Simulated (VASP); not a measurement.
### Question
What does LDA (Ceperley-Alder, Perdew-Zunger), VASP's LDA PAW potentials (set 64) (VASP) give for TiAl (L1_0)?

### Answer

```json
{
 "space_group": "P4/mmm (123)",
 "cell": "a = b = 2.7689 Å, c = 3.9852 Å, α = β = γ = 90.00°",
 "volume_per_atom": "15.28 Å^3/atom",
 "band gap (over mesh and band path)": "none (metal, semimetal or under 0.01 eV)",
 "density": "4.07 g/cm³"
}
```
Measured: c 4.077 Å (computed value off by -2.3 %), as given by Rajendra R. Zope et al., Physical review. B, Condensed matter (2003), arXiv:cond-mat/0306298. The calculation is for a static lattice, while the measured c holds thermal and zero-point effects, which are part of the difference.

The compound is TiAl in the L1_0 structure. It was relaxed first, which changed the volume by -6 %. Symmetry was kept, so distortions that lower it aren't found. The electron count is odd and the run is not spin-polarised, which forces a metal.
